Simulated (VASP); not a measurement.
# BiSb (R3m) in VASP: single point with r2SCAN

Aim: the single point of BiSb with r2SCAN.

Everything below comes from runs of VASP 6.6.1. Logs are shortened: lines on timing, memory, paths and dates and some standing lists are left out, and cuts for length are marked.

## 1. The cell of the first run

Symmetry: R3m, No. 160, trigonal system. The conventional cell has a = 4.448 Å, b = 4.448 Å, c = 11.972 Å, α = 90.00°, β = 90.00°, γ = 120.00°. Sb (site symmetry 3m) has 6 Bi at 3.00 to 3.54 Å within 4.0 Å. Bi (site symmetry 3m) has 6 Sb at 3.00 to 3.54 Å within 4.0 Å.

## 2. Single point, r2SCAN

File POSCAR:

```
BiSb
1.0
    2.2240481037      1.2840547714      3.9907287154
   -2.2240481037      1.2840547714      3.9907287154
    0.0000000000     -2.5681095427      3.9907287154
Sb Bi
1 1
Direct
    0.7684322007      0.7684322007      0.7684322007
    0.2315664493      0.2315664493      0.2315664493
```

File INCAR.step1:

```
ALGO = Normal
EDIFF = 1E-4
ENCUT = 520
GGA = PE
ISMEAR = -1
LASPH = True
LCHARG = False
LREAL = False
LWAVE = True
NBANDS = 17
NELM = 100
PREC = Accurate
SIGMA = 0.05
```

File INCAR.step2:

```
ALGO = Normal
EDIFF = 1E-6
ENCUT = 520
ISIF = 2
ISMEAR = -1
ISTART = 1
LASPH = True
LCHARG = True
LELF = True
LMIXTAU = True
LREAL = False
LVHAR = True
LWAVE = False
METAGGA = R2SCAN
NBANDS = 17
NELM = 100
PREC = Accurate
SIGMA = 0.05
```

File KPOINTS:

```
k-points
0
Gamma
  11 11 11
```

Potentials or basis: VASP PAW PBE potentials, release 64 (Sb, Bi_d).

Command:

```sh
> cat potpaw_PBE.64/Sb/POTCAR potpaw_PBE.64/Bi_d/POTCAR > POTCAR
> cp INCAR.step1 INCAR
> mpirun -np 1 vasp_std > vasp.out
> cp INCAR.step2 INCAR
> mpirun -np 1 vasp_std > vasp.out
```

OUTCAR:

```text
EDIFF = 1E-6
   ENCUT = 520
   ISIF = 2
   ISMEAR = -1
   ISTART = 1
   LASPH = True
   LREAL = False
   METAGGA = R2SCAN
   NELM = 100
   PREC = Accurate

 ion  position               nearest neighbor table
   1  0.768  0.768  0.768-   2 3.00   2 3.00   2 3.00   2 3.54   2 3.54   2 3.54
   2  0.232  0.232  0.232-   1 3.00   1 3.00   1 3.00   1 3.54   1 3.54   1 3.54

  LATTYP: Found a trigonal (rhomboedric) cell.
 ALAT       =     4.7456403470
 COS(alpha) =     0.5607328717

  Lattice vectors:

 A1 = (   2.2240481037,   1.2840547714,   3.9907287154)
 A2 = (  -2.2240481037,   1.2840547714,   3.9907287154)
 A3 = (   0.0000000000,  -2.5681095427,   3.9907287154)

Analysis of symmetry for initial positions (statically):
=====================================================================
 Subroutine PRICEL returns:
 Original cell was already a primitive cell.

 Routine SETGRP: Setting up the symmetry group for a
 trigonal (rhombohedral) supercell.

 Subroutine GETGRP returns: Found  6 space group operations
 (whereof  6 operations were pure point group operations)
 out of a pool of 12 trial point group operations.

The static configuration has the point symmetry C_3v.

Analysis of symmetry for dynamics (positions and initial velocities):
=====================================================================
 Subroutine PRICEL returns:
 Original cell was already a primitive cell.

 Routine SETGRP: Setting up the symmetry group for a
 trigonal (rhombohedral) supercell.

 Subroutine GETGRP returns: Found  6 space group operations
 (whereof  6 operations were pure point group operations)
 out of a pool of 12 trial point group operations.

The dynamic configuration has the point symmetry C_3v.

 Subroutine INISYM returns: Found  6 space group operations
 (whereof  6 operations are pure point group operations),
 and found     1 'primitive' translations

----------------------------------------------------------------------------------------

                                     Primitive cell

  volume of cell :      68.3803

  direct lattice vectors                    reciprocal lattice vectors
     2.224048104  1.284054771  3.990728715     0.224815281  0.129797163  0.083526934
    -2.224048104  1.284054771  3.990728715    -0.224815281  0.129797163  0.083526934
     0.000000000 -2.568109543  3.990728715     0.000000000 -0.259594326  0.083526934

  length of vectors
     4.745640347  4.745640347  4.745640347     0.272701234  0.272701234  0.272701234

  position of ions in fractional coordinates (direct lattice)
     0.768432201  0.768432201  0.768432201
     0.231566449  0.231566449  0.231566449

  ion indices of the primitive-cell ions
   primitive index   ion index
                 1           1
                 2           2

----------------------------------------------------------------------------------------

 KPOINTS: k-points

Automatic generation of k-mesh.
 Grid dimensions read from file:
 generate k-points for:   11   11   11

 Generating k-lattice:

  Cartesian coordinates                     Fractional coordinates (reciprocal lattice)
     0.020437753  0.011799742  0.007593358     0.090909091  0.000000000  0.000000000
    -0.020437753  0.011799742  0.007593358     0.000000000  0.090909091  0.000000000
     0.000000000 -0.023599484  0.007593358     0.000000000  0.000000000  0.090909091

  Length of vectors
     0.024791021  0.024791021  0.024791021

  Shift w.r.t. Gamma in fractional coordinates (k-lattice)
     0.000000000  0.000000000  0.000000000

 Subroutine IBZKPT returns following result:
 ===========================================

 Found    146 irreducible k-points:

 Following reciprocal coordinates:
            Coordinates               Weight
  0.000000  0.000000  0.000000      1.000000
  0.090909  0.000000  0.000000      6.000000
  0.181818  0.000000  0.000000      6.000000
  0.272727  0.000000  0.000000      6.000000
  0.363636  0.000000  0.000000      6.000000
  0.454545  0.000000  0.000000      6.000000
[... 16 lines left out ...]
 -0.272727  0.181818  0.000000     12.000000
 -0.181818  0.181818  0.000000      6.000000
 [... further k-points ...]
   k-points           NKPTS =    146   k-points in BZ     NKDIM =    146   number of bands    NBANDS=     17
   number of dos      NEDOS =    301   number of ions     NIONS =      2
   total plane-waves  NPLWV =  46656
   dimension x,y,z NGX =    36 NGY =   36 NGZ =   36
   dimension x,y,z NGXF=    72 NGYF=   72 NGZF=   72
   ions per type =               1   1
   NGX,Y,Z   is equivalent  to a cutoff of  12.61, 12.61, 12.61 a.u.
   NGXF,Y,Z  is equivalent  to a cutoff of  25.22, 25.22, 25.22 a.u.
 SYSTEM =  unknown system
   PREC   = accura    normal or accurate (medium, high low for compatibility)
   ISTART =      1    job   : 0-new  1-cont  2-samecut
   ICHARG =      0    charge: 1-file 2-atom 10-const
   ISPIN  =      1    spin polarized calculation?
   LNONCOLLINEAR =      F non collinear calculations
   LSORBIT =      F    spin-orbit coupling
   LASPH  =      T    aspherical Exc in radial PAW
   ENCUT  =  520.0 eV  38.22 Ry    6.18 a.u.   8.82  8.82  8.82*2*pi/ulx,y,z
   NELM   =    100;   NELMIN=  2; NELMDL=  0     # of ELM steps
   EDIFF  = 0.1E-05   stopping-criterion for ELM
   LREAL  =      F    real-space projection
   EDIFFG = 0.1E-04   stopping-criterion for IOM
   NSW    =      0    number of steps for IOM
   IBRION =     -1    ionic relax: 0-MD 1-quasi-New 2-CG
   NFREE  =      0    steps in history (QN), initial steepest desc. (CG)
   ISIF   =      2    stress and relaxation
   ISYM   =      2    0-nonsym 1-usesym 2-fastsym
   POTIM  = 0.5000    time-step for ionic-motion
   TEBEG  =    0.0;   TEEND  =   0.0 temperature during run
   PSTRESS=    0.0 pullay stress
   NELECT =      20.0000    total number of electrons
   NUPDOWN=      -1.0000    fix difference up-down
   EMIN   =  10.00;   EMAX   =-10.00  energy-range for DOS
   EFERMI =   0.00;   METHOD = LEGACY
   ISMEAR =    -1;   SIGMA  =   0.05  broadening in eV -4-tet -1-fermi 0-gaus
   EFERMI_NEDOS =   21; number of points for ismear=-14 and -15
   IALGO  =     38    algorithm
   IMIX   =      4    mixing-type and parameters
     AMIX     =   0.40;   BMIX     =  1.00
     AMIX_MAG =   1.60;   BMIX_MAG =  1.00
  volume/ion in A,a.u.               =      34.19       230.73
  Fermi-wavevector in a.u.,A,eV,Ry     =   1.086695  2.053556 16.067209  1.180907
  Thomas-Fermi vector in A             =   2.222838
   LORBIT       =      0    0 simple, 1 ext, 2 COOP (PROOUT), +10 PAW based schemes
   METAGGA = R2SCAN    functional components
   LHFCALC =     F    Hartree Fock is set to
   AEXX    =    0.0000 exact exchange contribution
   IVDW    =     0    specifies the selected vdW correction
   LEPSILON=     F    determine dielectric tensor
   LRPA    =     F    only Hartree local field effects (RPA)
 non-spin polarized calculation
  energy-cutoff  :      520.00
  volume of cell :       68.38
 maximum number of plane-waves:      1868
   NGX = 17   NGY = 17   NGZ = 17

 number of electron      19.9999998 magnetization

 Free energy of the ion-electron system (eV)
  ---------------------------------------------------
  ext. energy  EPLUGINS =         0.00000000
  ---------------------------------------------------
  free energy    TOTEN  =       -84.22362370 eV

  energy without entropy =      -84.22303863  energy(sigma->0) =      -84.22333116

 E-fermi :   6.2322     XC(G=0):  -9.8742

 val. band max:        6.1510607892   @ k =   0.3636   0.1818   0.1818
 cond. band min:       6.3018304113   @ k =   0.4545   0.0000   0.0000
 fundamental gap:      0.1507696221
 Fermi energy:         6.2322466641

 k-point     1 :       0.0000    0.0000    0.0000
  band No.  band energies     occupation
      1     -17.4948      2.00000
      2     -17.4948      2.00000
      3     -17.4732      2.00000
      4     -17.4732      2.00000
      5     -17.4718      2.00000
      6      -7.1392      2.00000
[... 9 lines left out ...]
     16      12.2068      0.00000
     17      13.2827      0.00000

 k-point     2 :       0.0909    0.0000    0.0000
  band No.  band energies     occupation
      1     -17.4955      2.00000
      2     -17.4944      2.00000
      3     -17.4733      2.00000
      4     -17.4731      2.00000
      5     -17.4711      2.00000
      6      -7.0574      2.00000
[... 9 lines left out ...]
     16      12.2313      0.00000
     17      13.9357      0.00000

 k-point     3 :       0.1818    0.0000    0.0000
  band No.  band energies     occupation
      1     -17.4972      2.00000
      2     -17.4933      2.00000
      3     -17.4735      2.00000
      4     -17.4725      2.00000
      5     -17.4691      2.00000
      6      -6.8157      2.00000
[... 9 lines left out ...]
     16      12.5565      0.00000
     17      15.2477      0.00000

 k-point     4 :       0.2727    0.0000    0.0000
  band No.  band energies     occupation
      1     -17.4996      2.00000
      2     -17.4925      2.00000
      3     -17.4737      2.00000
      4     -17.4711      2.00000
      5     -17.4666      2.00000
      6      -6.4287      2.00000
[... 9 lines left out ...]
     16      13.2861      0.00000
     17      16.7181      0.00000
[... 343 lines left out ...]
      1     -17.5024      2.00000
      2     -17.4929      2.00000
      3     -17.4728      2.00000
      4     -17.4693      2.00000
      5     -17.4626      2.00000
      6      -5.3999      2.00000
[... 9 lines left out ...]
     16      14.4635      0.00000
     17      16.7853      0.00000

 k-point    23 :      -0.2727    0.1818    0.0000
  band No.  band energies     occupation
      1     -17.5016      2.00000
      2     -17.4923      2.00000
      3     -17.4734      2.00000
      4     -17.4700      2.00000
      5     -17.4637      2.00000
      6      -5.8385      2.00000
[... 9 lines left out ...]
     16      15.3569      0.00000
     17      16.2344      0.00000

 k-point    24 :      -0.1818    0.1818    0.0000
  band No.  band energies     occupation
      1     -17.5003      2.00000
      2     -17.4920      2.00000
      3     -17.4740      2.00000
      4     -17.4710      2.00000
      5     -17.4654      2.00000
      6      -6.2818      2.00000
[... 9 lines left out ...]
     16      14.6228      0.00000
     17      14.9084      0.00000

 [... further k-points ...]

------------------------ aborting loop because EDIFF is reached ----------------------------------------

  FORCE on cell =-STRESS in cart. coord.  units (eV):
  Direction    XX          YY          ZZ          XY          YZ          ZX
  --------------------------------------------------------------------------------------
  -------------------------------------------------------------------------------------
  Total       -0.0061760     -0.0061760      0.0020526      0.0000000      0.0000000      0.0000000
  in kB       -0.1447059     -0.1447059      0.0480936      0.0000000      0.0000000      0.0000000
  external PRESSURE =      -0.0804394 kB  Pullay stress =       0.0000000 kB

 VOLUME and BASIS-vectors are now :
 -----------------------------------------------------------------------------
  energy-cutoff  :      520.00
  volume of cell :       68.38
      direct lattice vectors                 reciprocal lattice vectors
     2.224048104  1.284054771  3.990728715     0.224815281  0.129797163  0.083526934
    -2.224048104  1.284054771  3.990728715    -0.224815281  0.129797163  0.083526934
     0.000000000 -2.568109543  3.990728715     0.000000000 -0.259594326  0.083526934

 POSITION                                       TOTAL-FORCE (eV/Angst)
 -----------------------------------------------------------------------------------
      0.00000      0.00000      9.19981         0.000000     -0.000000     -0.011405
      0.00000      0.00000      2.77236         0.000000      0.000000      0.011405
 -----------------------------------------------------------------------------------
    total drift:                                0.000000     -0.000000     -0.002806

  FREE ENERGIE OF THE ION-ELECTRON SYSTEM (eV)
  ---------------------------------------------------
  free  energy   TOTEN  =       -84.2236236983 eV

  energy  without entropy=      -84.2230386316  energy(sigma->0) =      -84.22333116
```

Run time: 6.4 min. Hardware: 1 thread of Intel Xeon Platinum 8259CL at 2.50GHz (Skylake/Cascade Lake), shared host; peak memory 0.34 GiB.

What came out:

```
Free energy            : -84.2236 eV
Pressure               : 0.0 GPa
Largest force          : 0.011 eV/Å
Band gap on the k mesh : 0.15 eV (least direct gap 0.60 eV)
```

Forces in eV/Å, atoms in the order of the input:
```
Sb   0.000  0.000 -0.011
Bi   0.000  0.000  0.011
```

Caveat: the PAW data sets were made with another functional, which shifts forces and pressure a little; spin-orbit coupling is left out, which moves the levels of the heavy elements; an odd mesh through Γ misses points on the zone boundary, where band edges can lie.
